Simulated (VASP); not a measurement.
# PbC2: what each functional gives, and what it costs

How does the gap of PbC2 depend on the functional? The levels: PBE, LDA, PBEsol, r2SCAN, TB-mBJ, HSE06, BLYP, TPSS, r2SCAN-EpsX, r2SCAN50, PBE-EpsX, PBE + SOC, r2SCAN + SOC and HSE06 + SOC. The cell is invented: it takes the structure of a Materials Project entry for CaC2 (space group 139 there), with some of its atoms replaced by other elements, volume scaled by an estimate. It may not be a known or stable phase. LASPH is on for some levels and off for others; the table marks which.

Method: PBE; plane waves and PAW (Pb_d, C), in the first sound run; inputs show where later runs differ, in VASP 6.6.1.

## 1. The starting structure

Before any relaxation, the start is as follows. It takes space group I4/mmm (No. 139, tetragonal). The conventional cell has a = 4.111 Å, b = 4.111 Å, c = 6.806 Å, α = 90.00°, β = 90.00°, γ = 90.00°. Nearest to Pb lie 2 C at 2.74 Å. Nearest to C lie 1 C at 1.33 Å and 1 Pb at 2.74 Å. It derives from CaC2. it takes the structure of a Materials Project entry for CaC2 (space group 139 there), with some of its atoms replaced by other elements, volume scaled by an estimate. Farther neighbours are not listed.

As a file:

```cif
data_structure
_symmetry_space_group_name_H-M 'I4/mmm'
_symmetry_Int_Tables_number 139
_cell_length_a 4.1111
_cell_length_b 4.1111
_cell_length_c 6.8057
_cell_angle_alpha 90.000
_cell_angle_beta 90.000
_cell_angle_gamma 90.000
_cell_volume 115.03
loop_
_atom_site_label
_atom_site_type_symbol
_atom_site_symmetry_multiplicity
_atom_site_Wyckoff_symbol
_atom_site_fract_x
_atom_site_fract_y
_atom_site_fract_z
_atom_site_occupancy
Pb1 Pb 2 a 0.00000 0.00000 0.00000 1
C1 C 4 e 0.50000 0.50000 0.09789 1
```

## 2. Relaxation of the start cell

Properties are meant for the cell that this level of theory prefers, so cell and atoms are relaxed first (ISIF = 3) until forces and stress are small; EDIFFG sets the threshold. PBE, the usual starting point, adds the gradient of the density.

File INCAR:

```
SYSTEM = PbC2
PREC = Accurate
ENCUT = 520
EDIFF = 1E-06
NELM = 100
ISMEAR = -1
SIGMA = 0.05
LREAL = .FALSE.
ALGO = Normal
GGA = PE
LORBIT = 11
LWAVE = .FALSE.
LCHARG = .FALSE.
KPAR = 4
IBRION = 2
NSW = 60
ISIF = 3
EDIFFG = -0.01
```

File POSCAR:

```
PbC2
1.0
   -2.0555660000      2.0555660000      3.4028610000
    2.0555660000     -2.0555660000      3.4028610000
    2.0555660000      2.0555660000     -3.4028610000
Pb C
1 2
Direct
    0.0000000000      0.0000000000      0.0000000000
    0.5978927200      0.5978927200      0.0000000000
    0.4021072800      0.4021072800      0.0000000000
```

File KPOINTS:

```
Automatic mesh
0
Gamma
9 9 9
0 0 0
```

The projector-augmented-wave data sets are Pb_d and C (PBE family, release 64).

The run is started by

```bash
mpirun -np 4 vasp_std
```

Numbers of over 12 decimals in the logs are rounded to 6 here.

Log:

```text
[banner, memory and clock lines left out]
running    4 mpi-ranks, on    1 nodes
 distrk:  each k-point on    1 cores,    4 groups
 distr:  one band on    1 cores,    1 groups

 POSCAR found type information on POSCAR PbC
 POSCAR found :  2 types and       3 ions
 LDA part: xc-table for (Slater+PW92), standard interpolation
 POSCAR, INCAR and KPOINTS ok, starting setup
 FFT: planning ... GRIDC
 FFT: planning ... GRID_SOFT
 FFT: planning ... GRID
 WAVECAR not read
 entering main loop
       N       E                     dE             d eps       ncg     rms          rms(c)
DAV:   1     0.168205875364E+03    0.16821E+03   -0.10927E+04  2265   0.151E+03
DAV:   2    -0.564181281501E+01   -0.17385E+03   -0.17024E+03  2551   0.363E+02
DAV:   3    -0.205300050291E+02   -0.14888E+02   -0.14792E+02  2852   0.108E+02
DAV:   4    -0.209085693806E+02   -0.37856E+00   -0.37832E+00  2812   0.210E+01
DAV:   5    -0.209204765543E+02   -0.11907E-01   -0.11906E-01  3191   0.334E+00    0.752E+00
DAV:   6    -0.183107369717E+02    0.26097E+01   -0.80032E+00  2946   0.219E+01    0.307E+00
DAV:   7    -0.182376570759E+02    0.73080E-01   -0.15176E+00  3045   0.749E+00    0.160E+00
DAV:   8    -0.182449482040E+02   -0.72911E-02   -0.25861E-01  2894   0.438E+00    0.469E-01
DAV:   9    -0.182336561322E+02    0.11292E-01   -0.10115E-01  3052   0.228E+00    0.152E-01
DAV:  10    -0.182335520904E+02    0.10404E-03   -0.79593E-03  2660   0.575E-01    0.518E-02
DAV:  11    -0.182336621902E+02   -0.11010E-03   -0.51906E-04  2902   0.161E-01    0.308E-02
DAV:  12    -0.182336753814E+02   -0.13191E-04   -0.21967E-04  2754   0.118E-01    0.935E-03
DAV:  13    -0.182336755861E+02   -0.20470E-06   -0.27829E-05  2923   0.327E-02    0.254E-03
DAV:  14    -0.182336756906E+02   -0.10451E-06   -0.13609E-06  1772   0.118E-02
   1 F= -.18233676E+02 E0= -.18233676E+02  d E =-.182337E+02
 curvature:   0.00 expect dE= 0.000E+00 dE for cont linesearch  0.000E+00
 trial: gam= 0.00000 g(F)=  0.131E+01 g(S)=  0.375E+00 ort = 0.000E+00 (trialstep = 0.100E+01)
 search vector abs. value=  0.169E+01
 bond charge predicted
       N       E                     dE             d eps       ncg     rms          rms(c)
DAV:   1    -0.105589531744E+02    0.76747E+01   -0.27498E+02  2250   0.165E+02    0.108E+01
DAV:   2    -0.787984922558E+01    0.26791E+01   -0.14097E+01  2986   0.465E+01    0.577E+00
DAV:   3    -0.723236841212E+01    0.64748E+00   -0.61906E+00  3033   0.365E+01    0.219E+00
DAV:   4    -0.712134023331E+01    0.11103E+00   -0.14727E+00  2922   0.103E+01    0.108E+00
DAV:   5    -0.709967257084E+01    0.21668E-01   -0.98221E-02  2588   0.339E+00    0.409E-01
DAV:   6    -0.709599386827E+01    0.36787E-02   -0.22778E-02  3561   0.160E+00    0.104E-01
DAV:   7    -0.709612387975E+01   -0.13001E-03   -0.17357E-03  2509   0.330E-01    0.562E-02
DAV:   8    -0.709609747386E+01    0.26406E-04   -0.48128E-04  3059   0.203E-01    0.180E-02
DAV:   9    -0.709609572041E+01    0.17535E-05   -0.42288E-05  2684   0.542E-02    0.787E-03
DAV:  10    -0.709609458337E+01    0.11370E-05   -0.10203E-05  2983   0.272E-02    0.229E-03
DAV:  11    -0.709609460129E+01   -0.17920E-07   -0.13021E-06  1736   0.918E-03
   2 F= -.70960946E+01 E0= -.70960946E+01  d E =0.111376E+02
[... from here on, the cycles between the ionic steps are left out ...]
   3 F= -.18197739E+02 E0= -.18197739E+02  d E =0.359364E-01
   4 F= -.18272260E+02 E0= -.18272260E+02  d E =-.385843E-01
   5 F= -.18349889E+02 E0= -.18349889E+02  d E =-.116213E+00
   6 F= -.18353090E+02 E0= -.18353090E+02  d E =-.119414E+00
   7 F= -.18353161E+02 E0= -.18353161E+02  d E =-.119485E+00
   8 F= -.18356335E+02 E0= -.18356335E+02  d E =-.317389E-02
   9 F= -.18356391E+02 E0= -.18356391E+02  d E =-.323001E-02
  10 F= -.18351798E+02 E0= -.18351798E+02  d E =0.459294E-02
 trial-energy change:    0.004593  1 .order    0.004496   -0.001805    0.010796
 step:   0.1187(harm=  0.1235)  dis= 0.00058  next Energy=   -18.356515 (dE=-0.124E-03)
 bond charge predicted
       N       E                     dE             d eps       ncg     rms          rms(c)
DAV:   1    -0.183613359657E+02   -0.95373E-02   -0.25398E-01  2656   0.805E+00    0.370E-01
DAV:   2    -0.183573367472E+02    0.39992E-02   -0.12204E-02  3230   0.195E+00    0.169E-01
DAV:   3    -0.183565298102E+02    0.80694E-03   -0.33603E-03  2754   0.999E-01    0.429E-02
DAV:   4    -0.183565112376E+02    0.18573E-04   -0.23531E-04  3025   0.164E-01    0.142E-02
DAV:   5    -0.183565097007E+02    0.15368E-05   -0.28968E-05  3357   0.709E-02    0.609E-03
DAV:   6    -0.183565107886E+02   -0.10879E-05   -0.33160E-06  2411   0.209E-02    0.203E-03
DAV:   7    -0.183565108051E+02   -0.16577E-07   -0.54750E-07  1209   0.647E-03
  11 F= -.18356511E+02 E0= -.18356511E+02  d E =-.120164E-03
 curvature:  -0.07 expect dE=-0.166E-05 dE for cont linesearch -0.601E-07
 trial: gam= 0.04398 g(F)=  0.208E-05 g(S)=  0.216E-04 ort =-0.451E-04 (trialstep = 0.713E+00)
 search vector abs. value=  0.243E-04
 reached required accuracy - stopping structural energy minimisation
```

It took 54 s on 4 MPI ranks of Intel Xeon 6975P-C (Granite Rapids), shared host; peak memory 0.99 GiB.

The logs omit lines about the potential files and the build; timing stands in the text.

Parts of OUTCAR (step 2):

```text
ion  position               nearest neighbor table
   1  0.000  0.000  0.000-   2 2.74   3 2.74   2 2.98   3 2.98   2 2.98   2 2.98   2 2.98   3 2.98
                             3 2.98   3 2.98
   2  0.598  0.598  0.000-   3 1.33   1 2.74   1 2.98   1 2.98   1 2.98   1 2.98
   3  0.402  0.402  0.000-   2 1.33   1 2.74   1 2.98   1 2.98   1 2.98   1 2.98

  LATTYP: Found a body centered tetragonal cell.
 ALAT       =     4.1111320000
 C/A-ratio  =     1.6554374805

 Subroutine GETGRP returns: Found 16 space group operations
 (whereof 16 operations were pure point group operations)

The static configuration has the point symmetry D_4h.

 Found     75 irreducible k-points:

   k-points           NKPTS =     75   k-points in BZ     NKDIM =     75   number of bands    NBANDS=     15

   dimension x,y,z NGX =    36 NGY =   36 NGZ =   36
   dimension x,y,z NGXF=    72 NGYF=   72 NGZF=   72

   ENCUT  =  520.0 eV  38.22 Ry    6.18 a.u.   8.32  8.32  8.32*2*pi/ulx,y,z

   NELECT =      22.0000    total number of electrons

 k-points in reciprocal lattice and weights: Automatic mesh
   0.00000000  0.00000000  0.00000000       0.001
   0.11111111  0.00000000 -0.00000000       0.011
   0.22222222  0.00000000 -0.00000000       0.011
   0.33333333 -0.00000000  0.00000000       0.011
   0.44444444  0.00000000 -0.00000000       0.011
   0.11111111  0.11111111 -0.00000000       0.011
   0.22222222  0.11111111  0.00000000       0.022
   0.33333333  0.11111111  0.00000000       0.022
   0.44444444  0.11111111  0.00000000       0.022
[...]
-0.44444444  0.44444444  0.44444444       0.005
  -0.44444444 -0.44444444  0.44444444       0.003

 average (electrostatic) potential at core
       1 -93.1596       2 -49.9741       3 -49.9741

 E-fermi :   4.6620

 k-point     1 :       0.0000    0.0000    0.0000
  band No.  band energies     occupation
    ...
      7      -3.7822      2.00000
      8      -0.0376      2.00000
      9       1.3073      2.00000
     10       1.3073      2.00000
     11       3.5880      2.00000
     12       7.5462      0.00000
     13       7.5681      0.00000
     14       7.5681      0.00000
     15       9.1491      0.00000

 k-point     2 :       0.1111    0.0000   -0.0000
  band No.  band energies     occupation
    ...
      7      -3.8720      2.00000
      8      -0.0213      2.00000
      9       1.3325      2.00000
     10       1.3350      2.00000
     11       3.3611      2.00000
     12       7.0365      0.00000
     13       7.5977      0.00000
     14       8.1981      0.00000
     15       8.7025      0.00000

 k-point     3 :       0.2222    0.0000   -0.0000
  band No.  band energies     occupation
    ...
      7      -4.0971      2.00000
      8       0.0226      2.00000
      9       1.3164      2.00000
     10       1.4112      2.00000
     11       2.9531      2.00000
     12       6.7322      0.00000
     13       7.3631      0.00000
     14       7.4653      0.00000
     15       8.7885      0.00000

  Total        0.0240083      0.0240083     -0.0137296      0.0000000      0.0000000      0.0000000
  in kB        0.6682580      0.6682580     -0.3821563      0.0000000      0.0000000      0.0000000
  external PRESSURE =       0.3181199 kB  Pullay stress =       0.0000000 kB

  energy-cutoff  :      520.00
  volume of cell :       57.56
      direct lattice vectors                 reciprocal lattice vectors
    -2.064184880  2.064184880  3.377308542     0.000000000  0.242226365  0.148046882
     2.064184880 -2.064184880  3.377308542     0.242226365  0.000000000  0.148046882
     2.064184880  2.064184880 -3.377308542     0.242226365  0.242226365  0.000000000

 POSITION                                       TOTAL-FORCE (eV/Angst)
 -----------------------------------------------------------------------------------
      0.00000      0.00000      0.00000        -0.000000     -0.000000      0.000000
      0.00000      0.00000      4.01254         0.000000      0.000000     -0.004648
      0.00000      0.00000      2.74208         0.000000      0.000000      0.004648
 -----------------------------------------------------------------------------------
    total drift:                                0.000000      0.000000      0.000000

  FREE ENERGIE OF THE ION-ELECTRON SYSTEM (eV)
  ---------------------------------------------------
  free  energy   TOTEN  =       -18.3565108051 eV

  energy  without entropy=      -18.3565108049  energy(sigma->0) =      -18.35651081

 reached required accuracy - stopping structural energy minimisation

 total charge
# of ion       s       p       d       tot
------------------------------------------
    1        1.525   0.412   9.845  11.782
    2        0.946   1.522   0.000   2.468
    3        0.946   1.522   0.000   2.468
--------------------------------------------------
tot          3.416   3.457   9.845  16.718

[... 3 further parts left out ...]
```

The gap is read on the k-mesh alone, so it is an upper bound where the band edges lie off the mesh. The run keeps the 16 symmetry operations of its start, so it cannot find a distortion of lower symmetry.

Step by step:

```csv
step,energy less that of the first step (eV),largest force (eV/Å),pressure (GPa),volume (Å³)
1,0.0000,3.6872,-4.03,57.51
2,11.1376,88.4981,81.18,53.46
3,0.0359,4.1535,-4.31,57.34
4,-0.0386,3.1524,-2.98,57.16
5,-0.1162,0.5832,1.73,56.63
6,-0.1194,0.2130,0.76,56.73
7,-0.1195,0.0875,0.90,56.71
8,-0.1227,0.1003,0.29,57.42
9,-0.1227,0.1236,0.24,57.51
10,-0.1181,0.7729,-1.07,57.86
11,-0.1228,0.0046,0.03,57.56
```

```csv
"conventional cell, symmetrised",before,after,change
a (Å),4.111,4.128,+0.4 %
b (Å),4.111,4.128,+0.4 %
c (Å),6.806,6.755,-0.8 %
volume (Å³/atom),19.17,19.19,+0.1 %
```

The atoms that moved most (Å, as changes of fractional coordinates times the final cell):

```csv
atom,dx,dy,dz,length
C2,0.000,0.000,-0.026,0.026
C3,0.000,0.000,0.026,0.026
```

The relaxed structure:

```xyz
3
Lattice="-2.0642 2.0642 3.3773 2.0642 -2.0642 3.3773 2.0642 2.0642 -3.3773" Properties=species:S:1:pos:R:3 pbc="T T T"
Pb    0.0000    0.0000    0.0000
C     0.0000    0.0000    4.0125
C     0.0000    0.0000    2.7421
```

This step gave:

```yaml
electrons: 22
bands: 15
irreducible_k_points: 75
symmetry_operations: 16
free_energy_toten: -18.36 eV
fermi_energy: 4.662 eV
pressure: 0.03181 GPa
metallic: no
valence_top_at_k: -0.1111, 0.1111, 0.1111
conduction_bottom_at_k: 0.4444, 0, 0
least_direct_gap_at_k: -0.1111, 0.1111, 0.1111
scf_cycles_over_all_ionic_steps: 85
gap_on_the_k_mesh: 1.893 eV
least_direct_gap_on_the_k_mesh: 2.688 eV
```

It ends with a largest force of 0.005 eV/Å and a pressure of 0.03 GPa.

(Part 1 of 9 ends here.)

[Lines on the potential files, build, host, timing and source positions are cut from VASP's logs without a mark.]

[Logs are printed without paths, hosts, clocks, repeated set-up lines and the standing remarks that a program may print on its own settings, such as how far it seeks lower states.]

[Hosts, paths, dates, database ids (printed as entryN), source tags and the programs' standing remarks are cut or masked in the printed files.]

[A measured line is paired with the nearest computed mode of its activity, which favours agreement.]

[In band tables of VASP the shares of atoms and orbitals are scaled to a sum of 1 inside the atoms' spheres.]
